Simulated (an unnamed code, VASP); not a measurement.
# SbAs in two plane-wave programs

Wanted: the spread between two codes on one cell, functional and k mesh. The cell is taken from a series of VASP runs on this material, whose earlier steps may have relaxed, scaled or displaced it; both programs get it as it stands.

Calculated with the unnamed code; plane waves, with VASP 6.6.1 beside it; relaxation of cell and atoms at PBE.

## 1. The structure

It takes space group R3m (No. 160, trigonal). The conventional cell has a = 4.065 Å, b = 4.065 Å, c = 11.150 Å, α = 90.00°, β = 90.00°, γ = 120.00°. Nearest to Sb lie 6 As at 2.73 to 3.30 Å. Nearest to As lie 6 Sb at 2.73 to 3.30 Å. Farther neighbours are not listed.

As a file:

```xyz
2
Lattice="2.0327 1.1736 3.7166 -2.0327 1.1736 3.7166 0.0000 -2.3472 3.7166" Properties=species:S:1:pos:R:3 pbc="T T T"
Sb    0.0000    0.0000    8.5954
As    0.0000    0.0000    2.5544
```

## 2. VASP: relaxation of cell and atoms, PBE

The relaxed volume is the usual yardstick between codes: its relative difference is about their pressure difference at one cell divided by the bulk modulus.

Lines of VASP's logs that name or quote its potential files are left out.

INCAR

```
SYSTEM = SbAs
PREC = Accurate
ENCUT = 450
EDIFF = 1E-06
NELM = 100
ISMEAR = 0
SIGMA = 0.03
LREAL = .FALSE.
ALGO = Normal
GGA = PE
LORBIT = 11
LWAVE = .FALSE.
LCHARG = .FALSE.
KPAR = 2
IBRION = 2
NSW = 50
ISIF = 3
EDIFFG = -0.01
```

POSCAR

```
SbAs
1.0
    2.0327141219      1.1735880455      3.7165943000
   -2.0327141219      1.1735880455      3.7165943000
    0.0000000000     -2.3471760909      3.7165943000
Sb As
1 1
Direct
    0.7709015900      0.7709015900      0.7709015900
    0.2291004100      0.2291004100      0.2291004100
```

KPOINTS

```
Automatic mesh
0
Gamma
6 6 6
0 0 0
```

PAW data sets: Sb and As (PBE family, release 64).

Command:

```console
$ mpirun -np 2 vasp_std
```

Numbers of over 12 decimals in the logs are rounded to 6 here.

The log of the run:

```text
[banner, memory and clock lines left out]
running    2 mpi-ranks, on    1 nodes
 distrk:  each k-point on    1 cores,    2 groups
 distr:  one band on    1 cores,    1 groups

 POSCAR found type information on POSCAR SbAs
 POSCAR found :  2 types and       2 ions
 LDA part: xc-table for (Slater+PW92), standard interpolation
 POSCAR, INCAR and KPOINTS ok, starting setup
 FFT: planning ... GRIDC
 FFT: planning ... GRID_SOFT
 FFT: planning ... GRID
 WAVECAR not read
 entering main loop
       N       E                     dE             d eps       ncg     rms          rms(c)
DAV:   1     0.349891097872E+02    0.34989E+02   -0.36560E+03   576   0.794E+02
DAV:   2    -0.727801265589E+01   -0.42267E+02   -0.41402E+02   824   0.122E+02
DAV:   3    -0.891077297954E+01   -0.16328E+01   -0.16302E+01   694   0.297E+01
DAV:   4    -0.892346150869E+01   -0.12689E-01   -0.12686E-01   686   0.301E+00
DAV:   5    -0.892354649122E+01   -0.84983E-04   -0.84981E-04   640   0.249E-01    0.309E+00
DAV:   6    -0.886097890338E+01    0.62568E-01   -0.25671E-01   646   0.211E+00    0.189E+00
DAV:   7    -0.885924933338E+01    0.17296E-02   -0.34434E-02   628   0.113E+00    0.661E-01
DAV:   8    -0.885888131909E+01    0.36801E-03   -0.42241E-03   599   0.392E-01    0.968E-02
DAV:   9    -0.885896572440E+01   -0.84405E-04   -0.62662E-04   649   0.177E-01    0.511E-02
DAV:  10    -0.885897555958E+01   -0.98352E-05   -0.36656E-05   663   0.462E-02    0.238E-02
DAV:  11    -0.885898037630E+01   -0.48167E-05   -0.27392E-05   587   0.294E-02    0.431E-03
DAV:  12    -0.885898036935E+01    0.69524E-08   -0.19935E-06   381   0.102E-02
   1 F= -.88589804E+01 E0= -.88587453E+01  d E =-.885898E+01
[... from here on, the cycles between the ionic steps are left out ...]
   2 F= -.88614830E+01 E0= -.88612478E+01  d E =-.250262E-02
   3 F= -.88631054E+01 E0= -.88628704E+01  d E =-.412507E-02
   4 F= -.88636432E+01 E0= -.88634081E+01  d E =-.537751E-03
   5 F= -.88642459E+01 E0= -.88640106E+01  d E =-.114045E-02
   6 F= -.88644272E+01 E0= -.88641920E+01  d E =-.181346E-03
   7 F= -.88644534E+01 E0= -.88642182E+01  d E =-.207513E-03
   8 F= -.88644484E+01 E0= -.88642132E+01  d E =0.505385E-05
 trial-energy change:    0.000005  1 .order    0.000006   -0.000052    0.000063
 step:   0.7091(harm=  0.7091)  dis= 0.00008  next Energy=    -8.864465 (dE=-0.115E-04)
 bond charge predicted
       N       E                     dE             d eps       ncg     rms          rms(c)
DAV:   1    -0.886449111453E+01   -0.42342E-04   -0.78493E-04   600   0.160E-01    0.245E-02
DAV:   2    -0.886447418160E+01    0.16933E-04   -0.21484E-05   582   0.318E-02    0.131E-02
DAV:   3    -0.886446586275E+01    0.83188E-05   -0.14104E-05   594   0.210E-02    0.277E-03
DAV:   4    -0.886446557123E+01    0.29152E-06   -0.42209E-07   289   0.390E-03
   9 F= -.88644656E+01 E0= -.88642304E+01  d E =-.121608E-04
 curvature:  -0.38 expect dE=-0.103E-05 dE for cont linesearch -0.661E-07
 trial: gam= 0.15605 g(F)=  0.330E-06 g(S)=  0.236E-05 ort =-0.246E-05 (trialstep = 0.141E+01)
 search vector abs. value=  0.278E-05
 reached required accuracy - stopping structural energy minimisation
```

From OUTCAR (step 2):

```text
ion  position               nearest neighbor table
   1  0.771  0.771  0.771-   2 2.73   2 2.73   2 2.73   2 3.30   2 3.30   2 3.30
   2  0.229  0.229  0.229-   1 2.73   1 2.73   1 2.73   1 3.30   1 3.30   1 3.30

  LATTYP: Found a trigonal (rhomboedric) cell.
 ALAT       =     4.3957148216
 COS(alpha) =     0.5723154261

 Subroutine GETGRP returns: Found  6 space group operations
 (whereof  6 operations were pure point group operations)

The static configuration has the point symmetry C_3v.

 Found     32 irreducible k-points:

   k-points           NKPTS =     32   k-points in BZ     NKDIM =     32   number of bands    NBANDS=      9

   dimension x,y,z NGX =    30 NGY =   30 NGZ =   30
   dimension x,y,z NGXF=    60 NGYF=   60 NGZF=   60

   ENCUT  =  450.0 eV  33.07 Ry    5.75 a.u.   7.60  7.60  7.60*2*pi/ulx,y,z

   NELECT =      10.0000    total number of electrons

 k-points in reciprocal lattice and weights: Automatic mesh
   0.00000000  0.00000000  0.00000000       0.005
   0.16666667  0.00000000  0.00000000       0.028
   0.33333333  0.00000000  0.00000000       0.028
   0.50000000  0.00000000  0.00000000       0.014
   0.16666667  0.16666667  0.00000000       0.028
   0.33333333  0.16666667  0.00000000       0.056
   0.50000000  0.16666667  0.00000000       0.056
  -0.33333333  0.16666667  0.00000000       0.056
  -0.16666667  0.16666667  0.00000000       0.028
[...]
-0.33333333  0.50000000  0.33333333       0.028
   0.50000000  0.50000000  0.50000000       0.005

 average (electrostatic) potential at core
       1 -87.1991       2 -49.0200

 E-fermi :   5.9889

 k-point     1 :       0.0000    0.0000    0.0000
  band No.  band energies     occupation
      1      -7.4000      2.00000
      2       0.5600      2.00000
      3       3.9603      2.00000
      4       4.2449      2.00000
      5       4.2449      2.00000
      6       8.0692      0.00000
      7       8.9508      0.00000
      8       8.9508      0.00000
      9      11.9857      0.00000

 k-point     2 :       0.1667    0.0000    0.0000
  band No.  band energies     occupation
      1      -7.0892      2.00000
      2      -0.4560      2.00000
      3       3.9496      2.00000
      4       4.1251      2.00000
      5       4.5177      2.00000
      6       7.9083      0.00000
      7       8.2838      0.00000
      8       8.4161      0.00000
      9      11.2135      0.00000

 k-point     3 :       0.3333    0.0000    0.0000
  band No.  band energies     occupation
      1      -6.2002      2.00000
      2      -2.3871      2.00000
      3       3.8885      2.00000
      4       3.9377      2.00000
      5       5.0884      2.00000
      6       6.7631      0.00000
      7       7.1630      0.00000
      8       7.4636      0.00000
      9      12.2226      0.00000

  Total        0.0006067      0.0006067      0.0098612      0.0000000      0.0000000     -0.0000000
  in kB        0.0181545      0.0181545      0.2950820      0.0000000      0.0000000     -0.0000000
  external PRESSURE =       0.1104637 kB  Pullay stress =       0.0000000 kB

  energy-cutoff  :      450.00
  volume of cell :       53.54
      direct lattice vectors                 reciprocal lattice vectors
     2.052579630  1.185057402  3.668645540     0.243595909  0.140640163  0.090860054
    -2.052579630  1.185057402  3.668645540    -0.243595909  0.140640163  0.090860054
    -0.000000000 -2.370114804  3.668645540     0.000000000 -0.281280327  0.090860054

 POSITION                                       TOTAL-FORCE (eV/Angst)
 -----------------------------------------------------------------------------------
     -0.00000      0.00000      8.47189         0.000000     -0.000000     -0.001849
     -0.00000      0.00000      2.53407        -0.000000      0.000000      0.001849
 -----------------------------------------------------------------------------------
    total drift:                                0.000000     -0.000000     -0.000290

  FREE ENERGIE OF THE ION-ELECTRON SYSTEM (eV)
  ---------------------------------------------------
  free  energy   TOTEN  =        -8.8644655712 eV

  energy  without entropy=       -8.8639952796  energy(sigma->0) =       -8.86423043

 reached required accuracy - stopping structural energy minimisation

 total charge
# of ion       s       p       d       tot
------------------------------------------
    1        1.230   1.086   0.040   2.356
    2        1.295   1.366   0.033   2.694
--------------------------------------------------
tot          2.525   2.452   0.073   5.050

[... 3 further parts left out ...]
```

CONTCAR:

```
SbAs
   1.00000000000000
     2.0525796303092205    1.1850574021276090    3.6686455400035483
    -2.0525796303092205    1.1850574021276090    3.6686455400035483
    -0.0000000000000001   -2.3701148041555378    3.6686455400039621
  Sb              As
     1     1
Direct
     0.7697560650531033    0.7697560650531033    0.7697560650531035
     0.2302459349468989    0.2302459349468989    0.2302459349468987
```

## 3. The unnamed code: relaxation of cell and atoms, PBE

The unnamed code runs on its default PAW (the set named soft_2) files.

The same cell, functional, mesh and smearing now go to the unnamed code, which takes its cutoff from its data sets.

input.yaml

```yaml
crystal:
  lattice:
    - [2.0327141219, 1.1735880455, 3.7165943]
    - [-2.0327141219, 1.1735880455, 3.7165943]
    - [0.0, -2.3471760909, 3.7165943]
  atoms:
    - { symbol: Sb, position: [0.77090159, 0.77090159, 0.77090159] }
    - { symbol: As, position: [0.22910041, 0.22910041, 0.22910041] }
hamiltonian:
  xc: pbe
  pseudopotentials: { kind: paw }
kpoints:
  mp_grid: { grid: [6, 6, 6] }
scf:
  occupations: { method: gaussian, width: 0.03 }
relax:
  f_tol: 0.01
  max_steps: 60
  cell: { stress_tol: 0.05 }
output:
  forces: true
  stress: true
  write_density: true
  write_potential: true
  elf: true
  volumetric_format: npy
```

Command:

```console
$ dft run input.yaml --threads 4 --pin off --max-ram 9216MiB --backend cpu --events-out ev --progress --plain --runs-dir out
```

The log of the run:

```text
Engine: dft, aarch64-unknown-linux-gnu
Pseudopotentials: kind: paw
Pseudopotential: Sb, paw, valence charge 15, recommended cutoff 420 eV (normal), Sb.paw
Pseudopotential: As, paw, valence charge 15, recommended cutoff 420 eV (normal), As.paw
Functional definition: PBE
  parameter kappa = 0.804
  parameter beta = 0.066725
  exchange = pbe_x(kappa = kappa, mu = beta*pi^2/3)
  correlation = pbe_c(beta = beta)
Crystal: 2 atoms, lattice volume = 53.197 Å³
Basis set: ecut = 420 eV, 1027 PW (Γ), exchange–correlation on 60×60×60 points (8 copies of the dense FFT grid, shifted against one another)
Bands: 19, of which v1, the nominal top of the filled ones, is band 15 counted from 1 (14 counted from 0)
Symmetry: 6 space group operations
Space group: R3m (ITA 160), of the structure as read, at distance tolerance 3.8e-5 Å
k-points: 32 of 216 (time reversal used)
Non-local potential: Sb, projectors of the file, l = 0: 2, l = 1: 2, l = 2: 2, l = 3: 2
Non-local potential: As, projectors of the file, l = 0: 2, l = 1: 2, l = 2: 3, l = 3: 1
PAW form: soft (Blöchl's): semilocal exchange-correlation on the pseudo side does not see the compensation charge
PAW one-centre angular grid: Sb, 590 points (default); XC on 64 Gauss nodes
PAW one-centre angular grid: As, 590 points (default); XC on 64 Gauss nodes
Initial density: superposition of atomic densities (neutral atoms: chi_scale 0, normalization atom), corrected by the library's trained network
Initial wavefunctions: pseudopotential atomic-orbital guess
Functional: x = pbe(κ = 0.804, μ = 0.219515), c = pbe(β = 0.066725)
SCF iter   1: F=—  HF=-11340.674775 eV  |F-HF|=—  |Δ(HF+E_count)|=         —  Δρ=1.76e-3  dr2=2.54e-3  ethr=1.77e-3  ⟨swp⟩=6.1  Hψ=3117  notcnv=0
preconditioner: auto → none  [insulator: Δε(μ)=0.536 eV  Ē_g=9.241 eV  σ=0.030 eV  W_gap=0.50  n_scr=14 (ndim 8)  ℏωp=16.1 eV  f_vac=0.006  D(μ)=1.04/eV (n_scr^D=8)  ε∞_Penn≈4.0]
SCF iter   2: F=—  HF=-11340.673544 eV  |F-HF|=—  |Δ(HF+E_count)|=   1.23e-3  Δρ=8.06e-4  dr2=5.12e-4  ethr=8.45e-6  ⟨swp⟩=2.8  Hψ=1393  notcnv=0
SCF iter   3: F=—  HF=-11340.673569 eV  |F-HF|=—  |Δ(HF+E_count)|=   2.47e-5  Δρ=2.93e-4  dr2=5.61e-5  ethr=1.71e-6  ⟨swp⟩=2.9  Hψ=1089  notcnv=0
SCF iter   4: F=—  HF=-11340.673564 eV  |F-HF|=—  |Δ(HF+E_count)|=   4.82e-6  Δρ=8.27e-5  dr2=2.95e-6  ethr=1.87e-7  ⟨swp⟩=2.8  Hψ=1085  notcnv=0
SCF iter   5: F=—  HF=-11340.673565 eV  |F-HF|=—  |Δ(HF+E_count)|=   1.08e-6  Δρ=2.22e-5  dr2=1.53e-7  ethr=9.85e-9  ⟨swp⟩=2.0  Hψ=1085  notcnv=0
SCF iter   6: F=-11340.673565 eV  HF=-11340.673565 eV  |F-HF|=2.57e-8  |Δ(HF+E_count)|=   2.98e-7  Δρ=7.29e-6  dr2=1.53e-8  ethr=3.33e-10  ⟨swp⟩=8.8  Hψ=3488  notcnv=0
SCF 1 converged in 6 iterations: F = -11340.673565 eV  dr2 = 1.53e-8
  greatest PAW one-centre occupation: 0.999 electrons in one spin orbital (limit 2), on the As atom at site 1 (counted from 0), in its partial waves of l = 2
relax step   1: F+E_penalty+E_count = -11340.67356518 eV  Δ(F+E_penalty+E_count) = +0.000e0 eV  max|allowed force component| = 1.112e-1 eV/Å  Δτ_max = 0.0000 Å  P = +1.002 GPa  Ω = 53.197 Å³  (6 SCF iters, dr2 threshold 1.00e-7 eV, accepted)
[...]
relax step   2: F+E_penalty+E_count = -11340.67498868 eV  Δ(F+E_penalty+E_count) = -1.423e-3 eV  max|allowed force component| = 8.505e-2 eV/Å  Δτ_max = 0.0071 Å  P = -0.903 GPa  Ω = 54.559 Å³  energy of the carried Pulay correction = -2.455e-4 eV  (6 SCF iters, dr2 threshold 2.00e-7 eV, accepted)
[...]
relax step   3: F+E_penalty+E_count = -11340.67745058 eV  Δ(F+E_penalty+E_count) = -2.462e-3 eV  max|allowed force component| = 1.170e-2 eV/Å  Δτ_max = 0.0025 Å  P = -0.082 GPa  Ω = 53.866 Å³  energy of the carried Pulay correction = -1.214e-4 eV  (6 SCF iters, dr2 threshold 2.00e-7 eV, accepted)
[...]
relax step   4: F+E_penalty+E_count = -11340.67757021 eV  Δ(F+E_penalty+E_count) = -1.196e-4 eV  max|allowed force component| = 3.348e-3 eV/Å  Δτ_max = 0.0029 Å  P = +0.004 GPa  Ω = 53.693 Å³  energy of the carried Pulay correction = -9.018e-5 eV  (6 SCF iters, accepted)
[...]
relax step   5: F+E_penalty+E_count = -11340.67760002 eV  Δ(F+E_penalty+E_count) = -2.980e-5 eV  max|allowed force component| = 1.401e-3 eV/Å  Δτ_max = 0.0002 Å  P = +0.012 GPa  Ω = 53.661 Å³  energy of the carried Pulay correction = -8.441e-5 eV  (6 SCF iters, accepted)
[...]
relax step   6: F+E_penalty+E_count = -11340.67767417 eV  Δ(F+E_penalty+E_count) = -7.415e-5 eV  max|allowed force component| = 1.391e-3 eV/Å  Δτ_max = 0.0000 Å  P = +0.012 GPa  Ω = 53.661 Å³  stress off target by 1.69e-2 GPa  SCF on the basis re-selected at this cell (its energy is not comparable with the rows above)  (8 SCF iters)
basis re-selected at this cell: Δ(F+E_penalty+E_count) = -7.415e-5 eV, ΔP = -0.001 GPa vs the last step (what re-selecting the basis moved, of the pressure what is left beyond the Pulay correction that the steps carried, after the strain that the cell walked since its last selection, with what the two solves' SCF thresholds leave and, on support functions, any second-order correction that the steps lacked; it is no m [...]
SCF converged after 8 iterations
Free energy (F): -11340.677674 eV
Harris-Foulkes:  -11340.677674 eV  (|F-HF|=0.00e0)
Internal energy: -11340.677204 eV  (E = F + TS)
E sigma→0 (E₀):  -11340.677439 eV
Entropy (-TS):   -0.000470 eV (-0.235 meV/atom)
Fermi energy:    9.670650 eV
--- Per-component energies (eV) ---
  E_band       = -418.260329
  E_kinetic    = 308.417801
  E_local      = -3360.114240  (includes V_loc(G=0)·N_el)
  E_nonlocal   = -308.927566
  E_hartree    = 1688.971944
  E_xc         = -217.295041
  E_vxc        = -174.923070  (∫ρ·V_xc dr)
  E_paw        = -6409.493849  (= ΣΔE_a)
  E_vpaw       = -260.657150  (= ΣTr[D̂ρ^β])
  E_aug_tail   = 0.000007  (compensation charges beyond the density's cutoff)
  E_ewald      = -3042.236260
  E_smearing   = -0.000470  (= −TS)
  E_closure    = 0.000000  (closes the sum)
  Σ components = -11340.677674   (vs F -11340.677674, Δ=0.00e0)
--- Forces (eV/Å), atoms counted from 1 ---
  atom   1  Sb    -0.00000000    -0.00000000    -0.00139060
  atom   2  As     0.00000000     0.00000000     0.00139060
  max |Σ_I F_I| component: 2.76e-10 eV/Å
--- Stress (GPa, compression-positive) ---
        0.016883       0.000000      -0.000000
        0.000000       0.016883      -0.000000
       -0.000000      -0.000000       0.001570
  P = ⅓ Tr σ = 0.0118 GPa (0.118 kbar)
--- Band table (eV; the first three rows and the last of 32) ---
  k-point 0: bands = [... 11 lower, 4.2153, 7.6322, 7.9365, 7.9365, 11.7271, 12.6224, 12.6224, 15.7626]
  k-point 1: bands = [... 11 lower, 3.2172, 7.6178, 7.8094, 8.1846, 11.5823, 11.9692, 12.1073, 14.9398]
  k-point 2: bands = [... 11 lower, 1.3016, 7.5380, 7.6084, 8.7612, 10.4282, 10.8676, 11.1769, 15.9288]
  k-point 31: bands = [... 11 lower, 0.5940, 8.2783, 8.2783, 9.0763, 10.3581, 10.3581, 11.1373, 17.0577]
--- Relaxed structure (5 steps of the walk, 5 accepted, 1 SCFs on fresh bases) ---
  F+E_penalty+E_count = -11340.67767417 eV   max|allowed force component| = 1.391e-3 eV/Å   (the final SCF, on the basis selected at the relaxed cell)
  cell:  # Å, volume = 53.6613 Å³
    - [2.050920, 1.184099, 3.682758]
    - [-2.050920, 1.184099, 3.682758]
    - [0, -2.368198, 3.682758]
  atoms:
    - { symbol: Sb, position: [0.770211, 0.770211, 0.770211] }
    - { symbol: As, position: [0.229791, 0.229791, 0.229791] }
```

It took 9.6 s on 4 threads of Arm Neoverse N1, shared host; peak memory 0.4 GiB; 33 s of CPU time.

## 4. Comparison

Known differences besides the potentials themselves: both relaxations stop at a tolerance, which leaves soft axes loose, and VASP keeps its plane-wave basis; the data sets hold 30 valence electrons in the unnamed code (default PAW (the set named soft_2) files) and 10 in VASP; the cutoff is 420 eV in the unnamed code and 450 eV in VASP; VASP leaves aspherical gradient terms in its spheres out (LASPH is not set), the unnamed code keeps them; the unnamed code adds a Pulay correction to the stress that steers its cell, VASP none. Total energies have different zeros and are not compared.

Both answers:

```tsv
quantity	unnamed code	VASP	difference
volume (Å³)	53.66	53.54	+0.22 %
edge a after relaxation, in the typed setting (Å)	4.378	4.368	+0.25 %
```

The walks stopped with 0.01 GPa left in the unnamed code and 0.01 GPa in VASP; each walk ends within a tolerance, so the volume difference is uncertain by about these residues over the bulk modulus, most in soft cells.

## 5. What came out

| Item | Value |
| --- | --- |
| difference in edge a after relaxation, in the typed setting (relaxation of cell and atoms, PBE) | 0.25 % |

What this shows: The difference in edge a after relaxation, in the typed setting is 0.25 % (relaxation of cell and atoms, PBE), within the 1.2 % picked in this series as the mark of a large difference, as far as the stopping tolerances let one tell. How closely two codes agree says nothing of how well the functional describes the real material.

[Lines on the potential files, build, host, timing and source positions are cut from VASP's logs without a mark.]

[Logs are printed without paths, hosts, clocks, repeated set-up lines and the standing remarks that a program may print on its own settings, such as how far it seeks lower states.]

[Hosts, paths, dates, database ids (printed as entryN), source tags and the programs' standing remarks are cut or masked in the printed files.]
